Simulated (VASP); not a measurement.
# MgV2O4 (P-1) in VASP: electric field gradients with PBEsol+U

Aim: the electric field gradients of MgV2O4 with PBEsol+U.

All numbers are computed with VASP 6.6.1; they aren't measurements. Logs are shortened: lines on timing, memory, paths and dates and some standing lists are left out, and cuts for length are marked.

**1. The cell of the first run**

The typed cell holds 7 atoms: a = 3.053 Å, b = 5.232 Å, c = 5.270 Å, α = 103.84°, β = 106.67°, γ = 90.10°.

**2. Electric field gradients, PBEsol+U, collinear spin, antiferromagnetic start**

The input, INCAR:

```
  ALGO = Normal
  EDIFF = 1E-8
  ENCUT = 520
  GGA = PS
  ISIF = 2
  ISMEAR = -1
  ISPIN = 2
  KPAR = 4
  LASPH = True
  LCHARG = False
  LDAU = True
  LDAUJ = 0 0 0
  LDAUL = 2 -1 -1
  LDAUPRINT = 1
  LDAUTYPE = 2
  LDAUU = 3.25 0 0
  LEFG = True
  LMAXMIX = 4
  LORBIT = 11
  LREAL = False
  LWAVE = False
  MAGMOM = -1.5 1.5 0 0 0 0 0
  NBANDS = 39
  NELM = 150
  PREC = Accurate
  SIGMA = 0.02
```

The input, KPOINTS:

```
k-points
0
Gamma
  8 5 5
```

The input, POSCAR:

```
MgV2O4
1.0
    3.0532230145      0.0000000000      0.0000000000
   -0.0094141091      5.2316218701      0.0000000000
   -1.5117950865     -1.2634310359      4.8879573078
V Mg O
2 1 4
Direct
    0.2321039510      0.2363010082      0.4629368948
    0.7678960490      0.7636989918      0.5370631052
    0.0000000000      0.5000000000      0.0000000000
    0.6306499616      0.3976663618      0.2613027019
    0.1565210473      0.8494456453      0.3122171589
    0.3693500384      0.6023336382      0.7386972981
    0.8434789527      0.1505543547      0.6877828411
```

Potentials or basis: VASP PAW PBE potentials, release 64 (V_sv, Mg, O).

Command:

```console
$ cat potpaw_PBE.64/V_sv/POTCAR potpaw_PBE.64/Mg/POTCAR potpaw_PBE.64/O/POTCAR > POTCAR
$ mpirun -np 4 vasp_std > vasp.out
```

OUTCAR:

```text
EDIFF = 1E-8
   ENCUT = 520
   GGA = PS
   ISIF = 2
   ISMEAR = -1
   ISPIN = 2
   LASPH = True
   LORBIT = 11
   LREAL = False
   NELM = 150
   PREC = Accurate

 ion  position               nearest neighbor table
   1  0.232  0.236  0.463-   5 1.98   7 2.02   7 2.02   6 2.07   4 2.12   4 2.13   3 3.00   3 3.11
                             3 3.12
   2  0.768  0.764  0.537-   7 1.98   5 2.02   5 2.02   4 2.07   6 2.12   6 2.13   3 3.00   3 3.11
                             3 3.12
   3  0.000  0.500  0.000-   5 2.09   7 2.09   6 2.17   4 2.17   4 2.17   6 2.17   2 3.00   1 3.00
                             1 3.11   2 3.11   2 3.12   1 3.12
   4  0.631  0.398  0.261-   2 2.07   1 2.12   1 2.13   3 2.17   3 2.17
   5  0.157  0.849  0.312-   1 1.98   2 2.02   2 2.02   3 2.09
   6  0.369  0.602  0.739-   1 2.07   2 2.12   2 2.13   3 2.17   3 2.17
   7  0.843  0.151  0.688-   2 1.98   1 2.02   1 2.02   3 2.09

  LATTYP: Found a triclinic cell.
 ALAT       =     5.2786726251
 B/A-ratio  =     0.5784073443
 C/A-ratio  =     0.9910882360
 COS(alpha) =     0.0017994599
 COS(beta)  =     0.2398714257
 COS(gamma) =     0.2920105181

  Lattice vectors:

 A1 = (  -1.5414279280,   1.2634310359,  -4.8879573078)
 A2 = (  -3.0532230145,   0.0000000000,   0.0000000000)
 A3 = (  -0.0094141091,   5.2316218701,   0.0000000000)

Analysis of symmetry for initial positions (statically):
=====================================================================
 Subroutine PRICEL returns:
 Original cell was already a primitive cell.

 Routine SETGRP: Setting up the symmetry group for a
 triclinic supercell.

 Subroutine GETGRP returns: Found  2 space group operations
 (whereof  2 operations were pure point group operations)
 out of a pool of  2 trial point group operations.

The static configuration has the point symmetry S_2 .

Analysis of symmetry for dynamics (positions and initial velocities):
=====================================================================
 Subroutine PRICEL returns:
[... 2245 lines left out ...]
  external PRESSURE =     -41.5028022 kB  Pullay stress =       0.0000000 kB

 VOLUME and BASIS-vectors are now :
 -----------------------------------------------------------------------------
  energy-cutoff  :      520.00
  volume of cell :       78.08
      direct lattice vectors                 reciprocal lattice vectors
     3.053223014  0.000000000  0.000000000     0.327522751  0.000589365  0.101451767
    -0.009414109  5.231621870  0.000000000     0.000000000  0.191145313  0.049406921
    -1.511795087 -1.263431036  4.887957308     0.000000000  0.000000000  0.204584438

 POSITION                                       TOTAL-FORCE (eV/Angst)
 -----------------------------------------------------------------------------------
      0.00657      0.65135      2.26282        -0.003483      0.098580     -0.031285
      1.52544      3.31684      2.62514         0.003483     -0.098580      0.031285
     -0.00471      2.61581      0.00000        -0.000000      0.000000      0.000000
      1.52674      1.75030      1.27724         0.001695     -0.057488     -0.158095
     -0.00211      4.04951      1.52610        -0.002605     -0.173166     -0.357085
      0.00528      2.21789      3.61072        -0.001695      0.057488      0.158095
      1.53413     -0.08132      3.36185         0.002605      0.173166      0.357085
 -----------------------------------------------------------------------------------
    total drift:                                0.000000     -0.000000     -0.000000

  FREE ENERGIE OF THE ION-ELECTRON SYSTEM (eV)
  ---------------------------------------------------
  free  energy   TOTEN  =       -54.1710613813 eV

  energy  without entropy=      -54.1710613813  energy(sigma->0) =      -54.17106138

 Electric field gradients (V/A^2)
---------------------------------------------------------------------
 ion       V_xx      V_yy      V_zz      V_xy      V_xz      V_yz
---------------------------------------------------------------------
   1     -59.573    44.277    15.296    -0.488    -1.460   -28.160
   2     -59.573    44.277    15.296    -0.488    -1.460   -28.160
   3       3.124     4.023    -7.147    -0.263     0.284    -5.662
   4       8.554     4.687   -13.241    -0.227    -0.285    -5.631
   5      -4.764     4.552     0.212    -0.044    -0.331    -3.554
   6       8.554     4.687   -13.241    -0.227    -0.285    -5.631
   7      -4.764     4.552     0.212    -0.044    -0.331    -3.554
---------------------------------------------------------------------

 Electric field gradients after diagonalization (V/A^2)
 (convention: |V_zz| > |V_xx| > |V_yy|)
----------------------------------------------------------------------
 ion       V_xx      V_yy      V_zz     asymmetry (V_yy - V_xx)/ V_zz
----------------------------------------------------------------------
   1     -59.613    -1.844    61.457       0.940
   2     -59.613    -1.844    61.457       0.940
   3       6.429     3.088    -9.517       0.351
   4       8.567     6.300   -14.867       0.152
   5      -4.797    -1.750     6.547       0.465
   6       8.567     6.300   -14.867       0.152
   7      -4.797    -1.750     6.547       0.465
----------------------------------------------------------------------

           NMR quadrupolar parameters

 Cq : quadrupolar parameter    Cq=e*Q*V_zz/h
 eta: asymmetry parameters     (V_yy - V_xx)/ V_zz
 Q  : nuclear electric quadrupole moment in mb (millibarn)
----------------------------------------------------------------------
 ion       Cq(MHz)       eta       Q (mb)
----------------------------------------------------------------------
   1       0.149       0.940       1.000
   2       0.149       0.940       1.000
   3      -0.023       0.351       1.000
   4      -0.036       0.152       1.000
   5       0.016       0.465       1.000
   6      -0.036       0.152       1.000
   7       0.016       0.465       1.000
----------------------------------------------------------------------

 total charge

# of ion       s       p       d       tot
------------------------------------------
    1        2.231   6.234   2.907  11.372
    2        2.231   6.234   2.907  11.372
    3        0.133   0.148   0.065   0.345
    4        1.544   3.485   0.000   5.029
    5        1.552   3.504   0.000   5.056
    6        1.544   3.485   0.000   5.029
    7        1.552   3.504   0.000   5.056
--------------------------------------------------
tot         10.786  26.594   5.878  43.258

 magnetization (x)

# of ion       s       p       d       tot
------------------------------------------
    1       -0.014  -0.015  -1.836  -1.865
    2        0.014   0.015   1.836   1.865
    3        0.000   0.000   0.000   0.000
    4        0.000  -0.010   0.000  -0.010
    5       -0.000   0.003   0.000   0.003
    6       -0.000   0.010   0.000   0.010
    7        0.000  -0.003   0.000  -0.003
--------------------------------------------------
tot          0.000   0.000   0.000   0.000
```

stdout:

```text
POSCAR found type information on POSCAR V MgO
 POSCAR found :  3 types and       7 ions
 scaLAPACK will be used
 -----------------------------------------------------------------------------
|                                                                             |
|                                                                             |
|     You enforced a specific xc type in the INCAR file but a different       |
|     I HOPE YOU KNOW WHAT YOU ARE DOING!                                     |
|                                                                             |
 -----------------------------------------------------------------------------

 LDA part: xc-table for (Slater+PW92), standard interpolation
 POSCAR, INCAR and KPOINTS ok, starting setup
 FFT: planning ... GRIDC
 FFT: planning ... GRID_SOFT
 FFT: planning ... GRID
 WAVECAR not read
 entering main loop
ion   1
     0.0000431    -0.1133356     8.0557025     2.2327763     0.9169725    23.9606926
     0.0000593    -0.1133356     8.0557024     2.2327763     0.9169725    23.9606924
     0.0000817    -0.1133356     8.0557023     2.2327762     0.9169725    23.9606921
     0.0001125    -0.1133356     8.0557021     2.2327761     0.9169724    23.9606913
[... 67 lines left out ...]
     0.0000293     0.0494661     4.3606630    -0.5883704     0.2937013     3.7126119
     0.0000403     0.0494661     4.3606624    -0.5883703     0.2937013     3.7126112
     0.0000555     0.0494661     4.3606614    -0.5883703     0.2937012     3.7126100
     0.0000765     0.0494660     4.3606597    -0.5883702     0.2937010     3.7126080
```

Run time: 6.2 min. Hardware: 4 MPI ranks of AMD EPYC 7R43 (Zen 3), shared host; peak memory 0.53 GiB.

What came out:

- Free energy: -54.1711 eV
- Pressure: -4.2 GPa
- Largest force: 0.397 eV/Å
- Band gap on the k mesh: 1.84 eV (least direct gap 2.03 eV)
- Net moment: 0.00 μB per cell
- Site moments: V -1.86, +1.86; Mg +0.00; O -0.01, +0.00, +0.01, -0.00 μB
- Largest electric field gradient by atom: V +61.5; Mg -9.5; O -14.9, +6.5 (each value once) V/Å²
- Valence electrons inside the program's atomic spheres: V 11.37; Mg 0.34; O 5.03, 5.06 (each value once)

Forces in eV/Å, atoms in the order of the input:
```
V   -0.003  0.099 -0.031
V    0.003 -0.099  0.031
Mg   0.000  0.000  0.000
O    0.002 -0.057 -0.158
O   -0.003 -0.173 -0.357
O   -0.002  0.057  0.158
O    0.003  0.173  0.357
```

Levels at points of the mesh, in eV from the valence-band top:
Spin up:
```csv
k point,band 24,band 25,band 26,band 27,band 28,band 29
"(0.00, 0.00, 0.00)",-1.95,-0.65,-0.43,1.91,3.03,3.66
"(0.50, 0.00, 0.00)",-2.72,-0.27,-0.04,2.04,3.09,3.66
```
Spin down:
```csv
k point,band 23,band 24,band 25,band 26,band 27,band 28,band 29,band 30
"(0.00, 0.00, 0.00)",-1.98,-1.95,-0.65,-0.43,1.91,3.03,3.66,3.77
"(0.50, 0.00, 0.00)",-2.77,-2.72,-0.27,-0.04,2.04,3.09,3.66,3.94
```

Electric field gradients, principal values (V/Å²):
| atom | least | middle | greatest (by size) |
| --- | --- | --- | --- |
| 1 V | -1.844 | -59.613 | 61.457 |
| 2 V | -1.844 | -59.613 | 61.457 |
| 3 Mg | 3.088 | 6.429 | -9.517 |
| 4 O | 6.300 | 8.567 | -14.867 |
| 5 O | -1.750 | -4.797 | 6.547 |
| 6 O | 6.300 | 8.567 | -14.867 |
| 7 O | -1.750 | -4.797 | 6.547 |

Eigenvalues of the final occupation matrices:
```tsv
site	spin	trace	eigenvalues
site 1 d	1	0.55	0.05 0.05 0.07 0.18 0.20
site 1 d	2	2.39	0.10 0.22 0.24 0.91 0.92
site 2 d	1	2.39	0.10 0.22 0.24 0.91 0.92
site 2 d	2	0.55	0.05 0.05 0.07 0.18 0.20
```

Caveat: the cell stands under tension; without QUAD_EFG the Cq values of the log hold for a quadrupole moment of 1 mb, not for the nuclei; the PAW data sets were made with another functional, which shifts forces and pressure a little. The state reached can hang on the start; a lower one may exist.
